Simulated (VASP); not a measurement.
# MgF2 (Sellaite): NMR shieldings, part 2 of 5

Wanted: the shieldings and field gradients at the nuclei of MgF2 (Sellaite). The cell is of the rutile type, one of the forms listed for this formula. The start is a cell from a database of measured crystal structures.

VASP 6.6.1, plane waves and PAW; the level of theory is named at each step.

So far. Step 2 (Ground state): The cell has a gap of 7.09 eV on this mesh and a pressure of +3.7 GPa, which holds the misfit of the given cell and coordinates with this functional, and any error of cutoff, mesh and data sets.

## Step 3: Shielding tensors

This step: chemical shifts by linear response (GIPAW), PBE; plane waves and PAW (Mg, F) (VASP 6.6.1).

LCHIMAG computes the induced currents by linear response. It needs tightly converged orbitals and a cutoff well above the default; LEFG adds the field gradients at no cost.

Contents of INCAR:

```
SYSTEM = MgF2
PREC = Accurate
ENCUT = 560
EDIFF = 1E-09
NELM = 100
ISMEAR = 0
SIGMA = 0.01
LREAL = .FALSE.
ALGO = Normal
GGA = PE
NBANDS = 22
LWAVE = .FALSE.
LCHARG = .FALSE.
KPAR = 2
LCHIMAG = .TRUE.
LEFG = .TRUE.
DQ = 0.001
ICHIBARE = 1
LNMR_SYM_RED = .TRUE.
```

Contents of POSCAR:

```
MgF2
1.0
    4.6250000000      0.0000000000      0.0000000000
    0.0000000000      4.6250000000      0.0000000000
    0.0000000000      0.0000000000      3.0520000000
Mg F
2 4
Direct
    0.5000000000      0.5000000000      0.5000000000
    0.0000000000      0.0000000000      0.0000000000
    0.8030000000      0.1970000000      0.5000000000
    0.6970000000      0.6970000000      0.0000000000
    0.1970000000      0.8030000000      0.5000000000
    0.3030000000      0.3030000000      0.0000000000
```

Contents of KPOINTS:

```
Automatic mesh
0
Gamma
4 4 8
0 0 0
```

PAW data sets: Mg and F (PBE family, release 64).

On the command line:

```console
$ mpirun -np 2 vasp_std
```

Log:

```text
[... set-up lines as in an earlier step ...]
 entering main loop
       N       E                     dE             d eps       ncg     rms          rms(c)
DAV:   1     0.189759286393E+03    0.18976E+03   -0.19332E+04  1400   0.147E+03
DAV:   2    -0.246009607293E+02   -0.21436E+03   -0.20768E+03  1662   0.320E+02
DAV:   3    -0.340371720225E+02   -0.94362E+01   -0.94071E+01  1608   0.669E+01
DAV:   4    -0.340974466125E+02   -0.60275E-01   -0.60268E-01  1470   0.606E+00
DAV:   5    -0.340977763995E+02   -0.32979E-03   -0.32978E-03  1602   0.449E-01    0.101E+01
DAV:   6    -0.314607806724E+02    0.26370E+01   -0.96899E+00  1512   0.234E+01    0.299E+00
DAV:   7    -0.314825695190E+02   -0.21789E-01   -0.12262E-01  1380   0.230E+00    0.191E+00
DAV:   8    -0.315126993440E+02   -0.30130E-01   -0.54775E-02  1488   0.258E+00    0.195E-01
DAV:   9    -0.315132800098E+02   -0.58067E-03   -0.34567E-03  1548   0.426E-01    0.778E-02
DAV:  10    -0.315135471087E+02   -0.26710E-03   -0.26926E-04  1428   0.145E-01    0.177E-02
DAV:  11    -0.315135462456E+02    0.86313E-06   -0.26021E-05  1596   0.416E-02    0.405E-03
DAV:  12    -0.315135469360E+02   -0.69044E-06   -0.33422E-06  1452   0.149E-02    0.319E-03
DAV:  13    -0.315135467697E+02    0.16631E-06   -0.89306E-07  1626   0.749E-03    0.562E-04
DAV:  14    -0.315135467717E+02   -0.19763E-08   -0.24490E-08  1434   0.128E-03    0.117E-04
DAV:  15    -0.315135467827E+02   -0.11017E-07   -0.87965E-10  1092   0.276E-04    0.275E-05
DAV:  16    -0.315135467822E+02    0.43792E-09   -0.53842E-11   906   0.655E-05
ion   1
     0.0000000    -0.2799498     0.0000000     0.3295722     0.0000000     0.0000000
     0.0000337    -0.2799498     0.0000000     0.3295722     0.0000000     0.0000000
     0.0000464    -0.2799498     0.0000000     0.3295722     0.0000000     0.0000000
     0.0000638    -0.2799498     0.0000000     0.3295722     0.0000000     0.0000000
     0.0000879    -0.2799498     0.0000000     0.3295722     0.0000000     0.0000000

     0.0000000    -3.6144506     0.0000000     4.0802592     0.0000000     0.0000000
     0.0000337    -3.6144469     0.0000000     4.0802550     0.0000000     0.0000000
     0.0000464    -3.6144445     0.0000000     4.0802523     0.0000000     0.0000000
     0.0000638    -3.6144406     0.0000000     4.0802479     0.0000000     0.0000000
     0.0000879    -3.6144340     0.0000000     4.0802404     0.0000000     0.0000000

ion   2
     0.0000000     0.2799498     0.0000000     0.3295722     0.0000000     0.0000000
     0.0000337     0.2799498     0.0000000     0.3295722     0.0000000     0.0000000
     0.0000464     0.2799498     0.0000000     0.3295722     0.0000000     0.0000000
     0.0000638     0.2799498     0.0000000     0.3295722     0.0000000     0.0000000
     0.0000879     0.2799498     0.0000000     0.3295722     0.0000000     0.0000000

     0.0000000     3.6144506     0.0000000     4.0802592     0.0000000     0.0000000
     0.0000337     3.6144469     0.0000000     4.0802550     0.0000000     0.0000000
     0.0000464     3.6144445     0.0000000     4.0802523     0.0000000     0.0000000
     0.0000638     3.6144406     0.0000000     4.0802479     0.0000000     0.0000000
     0.0000879     3.6144340     0.0000000     4.0802404     0.0000000     0.0000000

ion   3
     0.0000000     7.4750538    -0.0000000    -2.9549589     0.0000000     0.0000000
     0.0000310     7.4750537    -0.0000000    -2.9549588     0.0000000     0.0000000
     0.0000427     7.4750537    -0.0000000    -2.9549588     0.0000000     0.0000000
     0.0000588     7.4750535    -0.0000000    -2.9549588     0.0000000     0.0000000
     0.0000810     7.4750533    -0.0000000    -2.9549587     0.0000000     0.0000000

     0.0000000    34.2626284    -0.0000000   -12.4988537     0.0000000     0.0000000
     0.0000310    34.2626146    -0.0000000   -12.4988488     0.0000000     0.0000000
     0.0000427    34.2626054    -0.0000000   -12.4988455     0.0000000     0.0000000
     0.0000588    34.2625900    -0.0000000   -12.4988400     0.0000000     0.0000000
     0.0000810    34.2625640    -0.0000000   -12.4988308     0.0000000     0.0000000

ion   4
     0.0000000    -7.4750538    -0.0000000    -2.9549589     0.0000000    -0.0000000
     0.0000310    -7.4750537    -0.0000000    -2.9549588     0.0000000    -0.0000000
     0.0000427    -7.4750537    -0.0000000    -2.9549588     0.0000000    -0.0000000
     0.0000588    -7.4750535    -0.0000000    -2.9549588     0.0000000    -0.0000000
     0.0000810    -7.4750533    -0.0000000    -2.9549587     0.0000000    -0.0000000

     0.0000000   -34.2626284    -0.0000000   -12.4988537     0.0000000    -0.0000000
     0.0000310   -34.2626146    -0.0000000   -12.4988488     0.0000000    -0.0000000
     0.0000427   -34.2626054    -0.0000000   -12.4988455     0.0000000    -0.0000000
     0.0000588   -34.2625900    -0.0000000   -12.4988400     0.0000000    -0.0000000
     0.0000810   -34.2625640    -0.0000000   -12.4988308     0.0000000    -0.0000000

ion   5
     0.0000000     7.4750538    -0.0000000    -2.9549589    -0.0000000     0.0000000
     0.0000310     7.4750537    -0.0000000    -2.9549588    -0.0000000     0.0000000
     0.0000427     7.4750537    -0.0000000    -2.9549588    -0.0000000     0.0000000
     0.0000588     7.4750535    -0.0000000    -2.9549588    -0.0000000     0.0000000
     0.0000810     7.4750533    -0.0000000    -2.9549587    -0.0000000     0.0000000

     0.0000000    34.2626284    -0.0000000   -12.4988537    -0.0000000     0.0000000
     0.0000310    34.2626146    -0.0000000   -12.4988488    -0.0000000     0.0000000
     0.0000427    34.2626054    -0.0000000   -12.4988455    -0.0000000     0.0000000
     0.0000588    34.2625900    -0.0000000   -12.4988400    -0.0000000     0.0000000
     0.0000810    34.2625640    -0.0000000   -12.4988308    -0.0000000     0.0000000

ion   6
     0.0000000    -7.4750538    -0.0000000    -2.9549589     0.0000000     0.0000000
     0.0000310    -7.4750537    -0.0000000    -2.9549588     0.0000000     0.0000000
     0.0000427    -7.4750537    -0.0000000    -2.9549588     0.0000000     0.0000000
     0.0000588    -7.4750535    -0.0000000    -2.9549588     0.0000000     0.0000000
     0.0000810    -7.4750533    -0.0000000    -2.9549587     0.0000000     0.0000000

     0.0000000   -34.2626284    -0.0000000   -12.4988537     0.0000000     0.0000000
     0.0000310   -34.2626146    -0.0000000   -12.4988488     0.0000000     0.0000000
     0.0000427   -34.2626054    -0.0000000   -12.4988455     0.0000000     0.0000000
     0.0000588   -34.2625900    -0.0000000   -12.4988400     0.0000000     0.0000000
     0.0000810   -34.2625640    -0.0000000   -12.4988308     0.0000000     0.0000000

[...]
RLQ:   8    -0.203618072870E+01   -0.46616E-09   -0.82972E-10   952   0.931E-05
BDIR= 3  IDIR= 1  IQ= -1
DAV:   1    -0.480065850054E+03   -0.48007E+03   -0.32145E-02  1506   0.119E+00
DAV:   2    -0.480065996220E+03   -0.14617E-03   -0.14617E-03  1506   0.255E-01
DAV:   3    -0.480065996594E+03   -0.37425E-06   -0.37420E-06  1542   0.135E-02
DAV:   4    -0.480065996597E+03   -0.27752E-08   -0.28224E-08  1572   0.114E-03
DAV:   5    -0.480065996597E+03   -0.44679E-10   -0.28789E-10  1058   0.112E-04
       N       E                     dE             d eps       ncg     rms
RMM:   1    -0.100171359578E+03   -0.10017E+03   -0.93168E+01  2211   0.591E+01
RMM:   2    -0.101483008510E+03   -0.13116E+01   -0.30932E+00  2411   0.642E+00
RMM:   3    -0.101576954093E+03   -0.93946E-01   -0.52742E-02  2432   0.899E-01
RMM:   4    -0.101578696127E+03   -0.17420E-02   -0.43124E-03  2466   0.177E-01
RMM:   5    -0.101578860106E+03   -0.16398E-03   -0.11723E-04  2474   0.346E-02
RMM:   6    -0.101578864718E+03   -0.46121E-05   -0.11622E-05  2168   0.795E-03
RMM:   7    -0.101578865254E+03   -0.53577E-06   -0.42952E-07  1917   0.171E-03
RMM:   8    -0.101578865273E+03   -0.19679E-07   -0.46963E-08  1650   0.433E-04
RMM:   9    -0.101578865276E+03   -0.26260E-08   -0.26484E-09  1300   0.124E-04
RMM:  10    -0.101578865276E+03   -0.13237E-09   -0.30866E-10  1102   0.648E-05
BDIR= 3  IDIR= 1  IQ=  0
DAV:   1    -0.480066224725E+03   -0.48007E+03   -0.36246E-12   822   0.187E-05
DAV:   2    -0.480066224725E+03   -0.90381E-11    0.27119E-12   786   0.517E-06
       N       E                     dE             d eps       ncg     rms
RMM:   1    -0.100169169960E+03   -0.10017E+03   -0.93156E+01  2211   0.591E+01
RMM:   2    -0.101479812864E+03   -0.13106E+01   -0.30885E+00  2411   0.642E+00
RMM:   3    -0.101573346352E+03   -0.93533E-01   -0.52490E-02  2433   0.899E-01
RMM:   4    -0.101575073751E+03   -0.17274E-02   -0.42715E-03  2438   0.177E-01
RMM:   5    -0.101575235635E+03   -0.16188E-03   -0.11571E-04  2448   0.345E-02
RMM:   6    -0.101575240163E+03   -0.45281E-05   -0.11408E-05  2126   0.791E-03
RMM:   7    -0.101575240686E+03   -0.52358E-06   -0.41761E-07  1861   0.170E-03
RMM:   8    -0.101575240705E+03   -0.18997E-07   -0.45388E-08  1593   0.429E-04
RMM:   9    -0.101575240708E+03   -0.25239E-08   -0.25239E-09  1213   0.123E-04
RMM:  10    -0.101575240708E+03   -0.12535E-09   -0.29236E-10   993   0.647E-05
BDIR= 3  IDIR= 1  IQ=  1
DAV:   1    -0.480066312937E+03   -0.48007E+03   -0.32150E-02  1518   0.119E+00
DAV:   2    -0.480066459204E+03   -0.14627E-03   -0.14627E-03  1506   0.255E-01
DAV:   3    -0.480066459580E+03   -0.37620E-06   -0.37619E-06  1548   0.135E-02
DAV:   4    -0.480066459583E+03   -0.28355E-08   -0.28328E-08  1572   0.114E-03
DAV:   5    -0.480066459583E+03   -0.69917E-10   -0.29353E-10  1064   0.111E-04
       N       E                     dE             d eps       ncg     rms
RMM:   1    -0.100166961701E+03   -0.10017E+03   -0.93137E+01  2211   0.591E+01
RMM:   2    -0.101476037071E+03   -0.13091E+01   -0.30832E+00  2409   0.642E+00
RMM:   3    -0.101569164980E+03   -0.93128E-01   -0.52288E-02  2433   0.899E-01
RMM:   4    -0.101570880495E+03   -0.17155E-02   -0.42352E-03  2466   0.177E-01
RMM:   5    -0.101571040557E+03   -0.16006E-03   -0.11460E-04  2474   0.345E-02
RMM:   6    -0.101571045021E+03   -0.44643E-05   -0.11234E-05  2168   0.790E-03
RMM:   7    -0.101571045535E+03   -0.51362E-06   -0.40865E-07  1917   0.170E-03
RMM:   8    -0.101571045553E+03   -0.18458E-07   -0.44117E-08  1652   0.428E-04
RMM:   9    -0.101571045556E+03   -0.24404E-08   -0.24209E-09  1297   0.122E-04
RMM:  10    -0.101571045556E+03   -0.11917E-09   -0.27839E-10  1103   0.646E-05
BDIR= 3  IDIR= 2  IQ= -1
DAV:   1    -0.480066922931E+03   -0.48007E+03   -0.31679E-02  1500   0.119E+00
DAV:   2    -0.480067064349E+03   -0.14142E-03   -0.14142E-03  1518   0.249E-01
DAV:   3    -0.480067064687E+03   -0.33840E-06   -0.33850E-06  1560   0.131E-02
DAV:   4    -0.480067064689E+03   -0.24719E-08   -0.24879E-08  1566   0.107E-03
DAV:   5    -0.480067064690E+03   -0.14523E-09   -0.25631E-10  1070   0.106E-04
       N       E                     dE             d eps       ncg     rms
RMM:   1    -0.100547444794E+03   -0.10055E+03   -0.94918E+01  2265   0.593E+01
RMM:   2    -0.101619239965E+03   -0.10718E+01   -0.25741E+00  2465   0.606E+00
RMM:   3    -0.101691325601E+03   -0.72086E-01   -0.39461E-02  2486   0.818E-01
RMM:   4    -0.101692612820E+03   -0.12872E-02   -0.31763E-03  2497   0.158E-01
RMM:   5    -0.101692731313E+03   -0.11849E-03   -0.90767E-05  2498   0.317E-02
RMM:   6    -0.101692735101E+03   -0.37877E-05   -0.90956E-06  2185   0.735E-03
RMM:   7    -0.101692735530E+03   -0.42931E-06   -0.41051E-07  1905   0.169E-03
RMM:   8    -0.101692735550E+03   -0.19737E-07   -0.45542E-08  1677   0.439E-04
RMM:   9    -0.101692735553E+03   -0.25452E-08   -0.28426E-09  1330   0.132E-04
RMM:  10    -0.101692735553E+03   -0.14489E-09   -0.33053E-10  1139   0.674E-05
BDIR= 3  IDIR= 2  IQ=  0
DAV:   1    -0.480066224725E+03   -0.48007E+03   -0.31907E-12   822   0.187E-05
DAV:   2    -0.480066224725E+03   -0.11994E-10    0.11223E-12   786   0.517E-06
       N       E                     dE             d eps       ncg     rms
RMM:   1    -0.100548622171E+03   -0.10055E+03   -0.94932E+01  2269   0.593E+01
RMM:   2    -0.101620977685E+03   -0.10724E+01   -0.25744E+00  2465   0.606E+00
RMM:   3    -0.101692939786E+03   -0.71962E-01   -0.39301E-02  2486   0.817E-01
RMM:   4    -0.101694218099E+03   -0.12783E-02   -0.31603E-03  2471   0.158E-01
RMM:   5    -0.101694335630E+03   -0.11753E-03   -0.89574E-05  2482   0.316E-02
RMM:   6    -0.101694339351E+03   -0.37211E-05   -0.89591E-06  2150   0.731E-03
RMM:   7    -0.101694339773E+03   -0.42113E-06   -0.39955E-07  1877   0.167E-03
RMM:   8    -0.101694339792E+03   -0.19101E-07   -0.44173E-08  1636   0.434E-04
RMM:   9    -0.101694339794E+03   -0.24557E-08   -0.27212E-09  1281   0.130E-04
RMM:  10    -0.101694339794E+03   -0.13804E-09   -0.31481E-10  1087   0.671E-05
BDIR= 3  IDIR= 2  IQ=  1
DAV:   1    -0.480065237098E+03   -0.48007E+03   -0.31683E-02  1512   0.119E+00
DAV:   2    -0.480065378583E+03   -0.14148E-03   -0.14148E-03  1518   0.249E-01
DAV:   3    -0.480065378923E+03   -0.33918E-06   -0.33930E-06  1566   0.131E-02
DAV:   4    -0.480065378925E+03   -0.25678E-08   -0.24944E-08  1566   0.107E-03
DAV:   5    -0.480065378925E+03   -0.64574E-10   -0.25768E-10  1076   0.106E-04
       N       E                     dE             d eps       ncg     rms
RMM:   1    -0.100549271091E+03   -0.10055E+03   -0.94941E+01  2269   0.593E+01
RMM:   2    -0.101622108456E+03   -0.10728E+01   -0.25744E+00  2465   0.606E+00
RMM:   3    -0.101693933857E+03   -0.71825E-01   -0.39131E-02  2486   0.817E-01
RMM:   4    -0.101695202840E+03   -0.12690E-02   -0.31433E-03  2497   0.158E-01
RMM:   5    -0.101695319371E+03   -0.11653E-03   -0.88378E-05  2498   0.314E-02
RMM:   6    -0.101695323027E+03   -0.36559E-05   -0.88255E-06  2185   0.728E-03
RMM:   7    -0.101695323440E+03   -0.41303E-06   -0.38897E-07  1905   0.166E-03
RMM:   8    -0.101695323459E+03   -0.18500E-07   -0.42856E-08  1677   0.431E-04
RMM:   9    -0.101695323461E+03   -0.23709E-08   -0.26095E-09  1328   0.129E-04
RMM:  10    -0.101695323461E+03   -0.13135E-09   -0.29983E-10  1138   0.665E-05
       N       E                     dE             d eps       ncg     rms
RLQ:   1    -0.194117917158E+01   -0.19412E+01   -0.20508E+00  1765   0.579E+00
RLQ:   2    -0.199699671680E+01   -0.55818E-01   -0.94657E-02  2273   0.101E+00
RLQ:   3    -0.199858008689E+01   -0.15834E-02   -0.23373E-03  2230   0.135E-01
RLQ:   4    -0.199864503131E+01   -0.64944E-04   -0.97056E-05  2087   0.263E-02
RLQ:   5    -0.199864828111E+01   -0.32498E-05   -0.55919E-06  1754   0.534E-03
RLQ:   6    -0.199864850693E+01   -0.22581E-06   -0.37357E-07  1609   0.125E-03
RLQ:   7    -0.199864852242E+01   -0.15498E-07   -0.26752E-08  1251   0.298E-04
RLQ:   8    -0.199864852371E+01   -0.12879E-08   -0.20929E-09   921   0.991E-05
RLQ:   9    -0.199864852380E+01   -0.86204E-10   -0.16130E-10   697   0.579E-05
```

Elapsed: 11 min, on 2 MPI ranks of AMD EPYC 7R43, shared host; peak memory 0.66 GiB; 21 min of CPU time.

(Part 2 of 5 ends here.)

[Lines on the potential files, build, host, timing and source positions are cut from VASP's logs without a mark.]

[Logs are printed without paths, hosts, clocks, repeated set-up lines and the standing remarks that a program may print on its own settings, such as how far it seeks lower states.]

[Hosts, paths, dates, database ids (printed as entryN), source tags and the programs' standing remarks are cut or masked in the printed files.]
